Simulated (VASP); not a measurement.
# LaAs2Rh2 (P4/nmm) in VASP: notebook

The runs below take LaAs2Rh2 through single point, with PBEsol.

Program: VASP 6.6.1. These are calculated values, not measurements. Logs are shortened: lines on timing, memory, paths and dates and some standing lists are left out, and cuts for length are marked.

### Step 1. The cell of the first run

The structure is tetragonal, space group P4/nmm (No. 129). The conventional cell has a = 4.404 Å, b = 4.404 Å, c = 9.999 Å, α = 90.00°, β = 90.00°, γ = 90.00°. Within 4.5 Å of La (site symmetry 4mm) lie 9 As at 3.30 to 3.89 Å and 9 Rh at 3.36 to 3.62 Å and 4 La at 4.40 Å. Within 3.3 Å of As (site symmetry -4m2) lie 4 Rh at 2.49 Å and 4 As at 3.11 Å and 4 La at 3.30 Å. As (site symmetry 4mm) has 5 Rh at 2.50 to 2.58 Å and 4 La at 3.34 Å within 3.4 Å. Rh (site symmetry -4m2) has 4 As at 2.58 Å and 4 Rh at 3.11 Å and 4 La at 3.36 Å within 3.4 Å. Within 3.4 Å of Rh (site symmetry 4mm) lie 5 As at 2.49 to 2.50 Å and 4 La at 3.37 Å.

### Step 2. Single point, PBEsol

INCAR reads:

```
SYSTEM = LaAs2Rh2
ALGO = Normal
EDIFF = 1E-6
ENCUT = 520
GGA = PS
ISIF = 2
ISMEAR = 1
LASPH = .TRUE.
LCHARG = .FALSE.
LREAL = .FALSE.
LWAVE = .FALSE.
NBANDS = 62
NELM = 100
PREC = Accurate
SIGMA = 0.05
```

KPOINTS reads:

```
k-points
0
G
  6 6 3
  0 0 0
```

POSCAR reads:

```
LaAs2Rh2
1.0
    4.4040002834      0.0000000000      0.0000000000
    0.0000000000      4.4040002834      0.0000000000
    0.0000000000      0.0000000000      9.9988002483
La As Rh
2 4 4
Direct
    0.0000000000      0.5000000000      0.2542700000
    0.5000000000      0.0000000000      0.7457300000
    0.0000000000      0.0000000000      0.5000000000
    0.5000000000      0.5000000000      0.5000000000
    0.0000000000      0.5000000000      0.8656580000
    0.5000000000      0.0000000000      0.1343420000
    0.0000000000      0.0000000000      0.0000000000
    0.5000000000      0.5000000000      0.0000000000
    0.0000000000      0.5000000000      0.6160610000
    0.5000000000      0.0000000000      0.3839390000
```

Potentials or basis: VASP PAW PBE potentials, release 64 (La, As, Rh_pv).

On the command line:

```
cat potpaw_PBE.64/La/POTCAR potpaw_PBE.64/As/POTCAR potpaw_PBE.64/Rh_pv/POTCAR > POTCAR
mpirun -np 1 vasp_std > vasp.out
```

OUTCAR:

```text
SYSTEM = LaAs2Rh2
   EDIFF = 1E-6
   ENCUT = 520
   GGA = PS
   ISIF = 2
   ISMEAR = 1
   LASPH = .TRUE.
   LREAL = .FALSE.
   NELM = 100
   PREC = Accurate

 ion  position               nearest neighbor table
   1  0.000  0.500  0.254-   3 3.30   4 3.30   3 3.30   4 3.30   7 3.36   7 3.36   8 3.36   8 3.36
                            10 3.37  10 3.37  10 3.37  10 3.37
   2  0.500  0.000  0.746-   3 3.30   4 3.30   4 3.30   3 3.30   7 3.36   8 3.36   8 3.36   7 3.36
                             9 3.37   9 3.37   9 3.37   9 3.37
   3  0.000  0.000  0.500-   9 2.49  10 2.49   9 2.49  10 2.49   1 3.30   1 3.30   2 3.30   2 3.30

   4  0.500  0.500  0.500-   9 2.49  10 2.49  10 2.49   9 2.49   2 3.30   1 3.30   1 3.30   2 3.30

   5  0.000  0.500  0.866-   9 2.50   8 2.58   7 2.58   7 2.58   8 2.58
   6  0.500  0.000  0.134-  10 2.50   8 2.58   7 2.58   8 2.58   7 2.58
   7  0.000  0.000  0.000-   5 2.58   6 2.58   5 2.58   6 2.58   8 3.11   8 3.11   8 3.11   8 3.11
                             2 3.36   1 3.36   2 3.36   1 3.36
   8  0.500  0.500  0.000-   5 2.58   6 2.58   6 2.58   5 2.58   7 3.11   7 3.11   7 3.11   7 3.11
                             1 3.36   2 3.36   2 3.36   1 3.36
   9  0.000  0.500  0.616-   3 2.49   4 2.49   3 2.49   4 2.49   5 2.50   2 3.37   2 3.37   2 3.37
                             2 3.37
  10  0.500  0.000  0.384-   3 2.49   4 2.49   4 2.49   3 2.49   6 2.50   1 3.37   1 3.37   1 3.37
                             1 3.37

  LATTYP: Found a simple tetragonal cell.
 ALAT       =     4.4040002834
 C/A-ratio  =     2.2703904643

  Lattice vectors:

 A1 = (   4.4040002834,   0.0000000000,   0.0000000000)
 A2 = (   0.0000000000,   4.4040002834,   0.0000000000)
 A3 = (   0.0000000000,   0.0000000000,   9.9988002483)

Analysis of symmetry for initial positions (statically):
=====================================================================
 Subroutine PRICEL returns:
 Original cell was already a primitive cell.

 Routine SETGRP: Setting up the symmetry group for a
 simple tetragonal supercell.

 Subroutine GETGRP returns: Found 16 space group operations
 (whereof  8 operations were pure point group operations)
 out of a pool of 16 trial point group operations.

The static configuration has the point symmetry D_2d.
 The point group associated with its full space group is D_4h.

Analysis of symmetry for dynamics (positions and initial velocities):
=====================================================================
 Subroutine PRICEL returns:
 Original cell was already a primitive cell.

 Routine SETGRP: Setting up the symmetry group for a
 simple tetragonal supercell.

 Subroutine GETGRP returns: Found 16 space group operations
 (whereof  8 operations were pure point group operations)
 out of a pool of 16 trial point group operations.

The dynamic configuration has the point symmetry D_2d.
 The point group associated with its full space group is D_4h.

 Subroutine INISYM returns: Found 16 space group operations
 (whereof  8 operations are pure point group operations),
 and found     1 'primitive' translations

----------------------------------------------------------------------------------------

                                     Primitive cell

  volume of cell :     193.9289

  direct lattice vectors                    reciprocal lattice vectors
     4.404000283  0.000000000  0.000000000     0.227066289  0.000000000  0.000000000
     0.000000000  4.404000283  0.000000000     0.000000000  0.227066289  0.000000000
     0.000000000  0.000000000  9.998800248     0.000000000  0.000000000  0.100011999

  length of vectors
     4.404000283  4.404000283  9.998800248     0.227066289  0.227066289  0.100011999

  position of ions in fractional coordinates (direct lattice)
     0.000000000  0.500000000  0.254270000
     0.500000000  0.000000000  0.745730000
     0.000000000  0.000000000  0.500000000
     0.500000000  0.500000000  0.500000000
     0.000000000  0.500000000  0.865658000
     0.500000000  0.000000000  0.134342000
     0.000000000  0.000000000  0.000000000
     0.500000000  0.500000000  0.000000000
     0.000000000  0.500000000  0.616061000
     0.500000000  0.000000000  0.383939000

  ion indices of the primitive-cell ions
   primitive index   ion index
                 1           1
                 2           2
                 3           3
                 4           4
                 5           5
                 6           6
                 7           7
                 8           8
                 9           9
                10          10

----------------------------------------------------------------------------------------

 KPOINTS: k-points

Automatic generation of k-mesh.
 Grid dimensions read from file:
 generate k-points for:    6    6    3

 Generating k-lattice:

  Cartesian coordinates                     Fractional coordinates (reciprocal lattice)
     0.037844381  0.000000000  0.000000000     0.166666667  0.000000000  0.000000000
     0.000000000  0.037844381  0.000000000     0.000000000  0.166666667  0.000000000
     0.000000000  0.000000000  0.033337333     0.000000000  0.000000000  0.333333333

  Length of vectors
     0.037844381  0.037844381  0.033337333

  Shift w.r.t. Gamma in fractional coordinates (k-lattice)
     0.000000000  0.000000000  0.000000000

 Subroutine IBZKPT returns following result:
 ===========================================

 Found     20 irreducible k-points:

 Following reciprocal coordinates:
            Coordinates               Weight
  0.000000  0.000000  0.000000      1.000000
  0.166667  0.000000  0.000000      4.000000
  0.333333  0.000000  0.000000      4.000000
  0.500000  0.000000  0.000000      2.000000
  0.166667  0.166667  0.000000      4.000000
  0.333333  0.166667  0.000000      8.000000
[... 12 lines left out ...]
  0.500000  0.333333  0.333333      8.000000
  0.500000  0.500000  0.333333      2.000000
   k-points           NKPTS =     20   k-points in BZ     NKDIM =     20   number of bands    NBANDS=     62
   number of dos      NEDOS =    301   number of ions     NIONS =     10
   total plane-waves  NPLWV = 103680
   dimension x,y,z NGX =    36 NGY =   36 NGZ =   80
   dimension x,y,z NGXF=    72 NGYF=   72 NGZF=  160
   ions per type =               2   4   4
   NGX,Y,Z   is equivalent  to a cutoff of  13.59, 13.59, 13.30 a.u.
   NGXF,Y,Z  is equivalent  to a cutoff of  27.18, 27.18, 26.60 a.u.
 SYSTEM =  LaAs2Rh2
   PREC   = accura    normal or accurate (medium, high low for compatibility)
   ISTART =      0    job   : 0-new  1-cont  2-samecut
   ICHARG =      2    charge: 1-file 2-atom 10-const
   ISPIN  =      1    spin polarized calculation?
   LNONCOLLINEAR =      F non collinear calculations
   LSORBIT =      F    spin-orbit coupling
   LASPH  =      T    aspherical Exc in radial PAW
   ENCUT  =  520.0 eV  38.22 Ry    6.18 a.u.   8.19  8.19 18.59*2*pi/ulx,y,z
   NELM   =    100;   NELMIN=  2; NELMDL= -5     # of ELM steps
   EDIFF  = 0.1E-05   stopping-criterion for ELM
   LREAL  =      F    real-space projection
   EDIFFG = 0.1E-04   stopping-criterion for IOM
   NSW    =      0    number of steps for IOM
   IBRION =     -1    ionic relax: 0-MD 1-quasi-New 2-CG
   NFREE  =      0    steps in history (QN), initial steepest desc. (CG)
   ISIF   =      2    stress and relaxation
   ISYM   =      2    0-nonsym 1-usesym 2-fastsym
   POTIM  = 0.5000    time-step for ionic-motion
   TEBEG  =    0.0;   TEEND  =   0.0 temperature during run
   PSTRESS=    0.0 pullay stress
   NELECT =     102.0000    total number of electrons
   NUPDOWN=      -1.0000    fix difference up-down
   EMIN   =  10.00;   EMAX   =-10.00  energy-range for DOS
   EFERMI =   0.00;   METHOD = LEGACY
   ISMEAR =     1;   SIGMA  =   0.05  broadening in eV -4-tet -1-fermi 0-gaus
   EFERMI_NEDOS =   21; number of points for ismear=-14 and -15
   IALGO  =     38    algorithm
   IMIX   =      4    mixing-type and parameters
     AMIX     =   0.40;   BMIX     =  1.00
     AMIX_MAG =   1.60;   BMIX_MAG =  1.00
  volume/ion in A,a.u.               =      19.39       130.87
  Fermi-wavevector in a.u.,A,eV,Ry     =   1.321480  2.497236 23.759993  1.746310
  Thomas-Fermi vector in A             =   2.451231
   LORBIT       =      0    0 simple, 1 ext, 2 COOP (PROOUT), +10 PAW based schemes
   GGA     = PS    functional components
   LHFCALC =     F    Hartree Fock is set to
   AEXX    =    0.0000 exact exchange contribution
   IVDW    =     0    specifies the selected vdW correction
   LEPSILON=     F    determine dielectric tensor
   LRPA    =     F    only Hartree local field effects (RPA)
 non-spin polarized calculation
 Methfessel and Paxton  Order N= 1 SIGMA  =   0.05
  energy-cutoff  :      520.00
  volume of cell :      193.93
 maximum number of plane-waves:      5260
 NGX is ok and might be reduce to    36
   NGX = 17   NGY = 17   NGZ = 37

 number of electron     102.0000012 magnetization

 Free energy of the ion-electron system (eV)
  ---------------------------------------------------
  ext. energy  EPLUGINS =         0.00000000
  ---------------------------------------------------
  free energy    TOTEN  =       -73.30745687 eV

  energy without entropy =      -73.30731657  energy(sigma->0) =      -73.30741010

 E-fermi :   8.7464     XC(G=0): -11.5978

 val. band max:        8.7223497124   @ k =   0.1667   0.1667   0.0000
 cond. band min:       8.7491218476   @ k =   0.1667   0.0000   0.0000
 fundamental gap:      0.0267721352
 Fermi energy:         8.7464033997

 k-point     1 :       0.0000    0.0000    0.0000
  band No.  band energies     occupation
      1     -37.5289      2.00000
      2     -37.5289      2.00000
      3     -37.5244      2.00000
      4     -37.5244      2.00000
      5     -37.5072      2.00000
      6     -37.5072      2.00000
[... 54 lines left out ...]
     61      11.0499      0.00000
     62      11.0504      0.00000

 k-point     2 :       0.1667    0.0000    0.0000
  band No.  band energies     occupation
      1     -37.5292      2.00000
      2     -37.5286      2.00000
      3     -37.5253      2.00000
      4     -37.5247      2.00000
      5     -37.5024      2.00000
      6     -37.5020      2.00000
[... 1169 lines left out ...]
      6     -37.5177      2.00000
[... 54 lines left out ...]
     61      11.0709      0.00000
     62      11.0786      0.00000

------------------------ aborting loop because EDIFF is reached ----------------------------------------

  FORCE on cell =-STRESS in cart. coord.  units (eV):
  Direction    XX          YY          ZZ          XY          YZ          ZX
  --------------------------------------------------------------------------------------
  -------------------------------------------------------------------------------------
  Total      -10.9274085    -10.9274085     -9.2944133      0.0000000      0.0000000     -0.0000000
  in kB      -90.2786785    -90.2786785    -76.7874054      0.0000000      0.0000000     -0.0000000
  external PRESSURE =     -85.7815875 kB  Pullay stress =       0.0000000 kB

 VOLUME and BASIS-vectors are now :
 -----------------------------------------------------------------------------
  energy-cutoff  :      520.00
  volume of cell :      193.93
      direct lattice vectors                 reciprocal lattice vectors
     4.404000283  0.000000000  0.000000000     0.227066289  0.000000000  0.000000000
     0.000000000  4.404000283  0.000000000     0.000000000  0.227066289  0.000000000
     0.000000000  0.000000000  9.998800248     0.000000000  0.000000000  0.100011999

 POSITION                                       TOTAL-FORCE (eV/Angst)
 -----------------------------------------------------------------------------------
      0.00000      2.20200      2.54239        -0.000000     -0.000000      0.016100
      2.20200      0.00000      7.45641         0.000000      0.000000     -0.016100
      0.00000      0.00000      4.99940        -0.000000      0.000000      0.000000
      2.20200      2.20200      4.99940        -0.000000     -0.000000      0.000000
      0.00000      2.20200      8.65554        -0.000000     -0.000000     -0.069835
      2.20200      0.00000      1.34326        -0.000000      0.000000      0.069835
      0.00000      0.00000      0.00000        -0.000000      0.000000      0.000000
      2.20200      2.20200      0.00000        -0.000000     -0.000000      0.000000
      0.00000      2.20200      6.15987        -0.000000      0.000000      0.022490
      2.20200      0.00000      3.83893         0.000000      0.000000     -0.022490
 -----------------------------------------------------------------------------------
    total drift:                                0.000000      0.000000     -0.000000

  FREE ENERGIE OF THE ION-ELECTRON SYSTEM (eV)
  ---------------------------------------------------
  free  energy   TOTEN  =       -73.3074568700 eV

  energy  without entropy=      -73.3073165694  energy(sigma->0) =      -73.30741010
```

Wall time 9.7 min (1 thread of Intel Xeon 8259CL, shared host); peak memory 0.45 GiB.

What came out:

* Free energy: -73.3075 eV
* Pressure: -8.6 GPa
* Largest force: 0.070 eV/Å
* Band gap on the k mesh: zero (bands 51 and 52 overlap by 1.71 eV)

Forces in eV/Å, atoms in the order of the input:
```
La   0.000  0.000  0.016
La   0.000  0.000 -0.016
As   0.000  0.000  0.000
As   0.000  0.000  0.000
As   0.000  0.000 -0.070
As   0.000  0.000  0.070
Rh   0.000  0.000  0.000
Rh   0.000  0.000  0.000
Rh   0.000  0.000  0.022
Rh   0.000  0.000 -0.022
```

Stress tensor (GPa, compression positive):
```
-9.03  0.00  0.00
 0.00 -9.03  0.00
 0.00  0.00 -7.68
```

Caveat: the cell stands under tension; the PAW data sets were made with another functional, which shifts forces and pressure a little; spin-orbit coupling is left out, which moves the levels of the heavy elements.

[end of part 1 of 2]
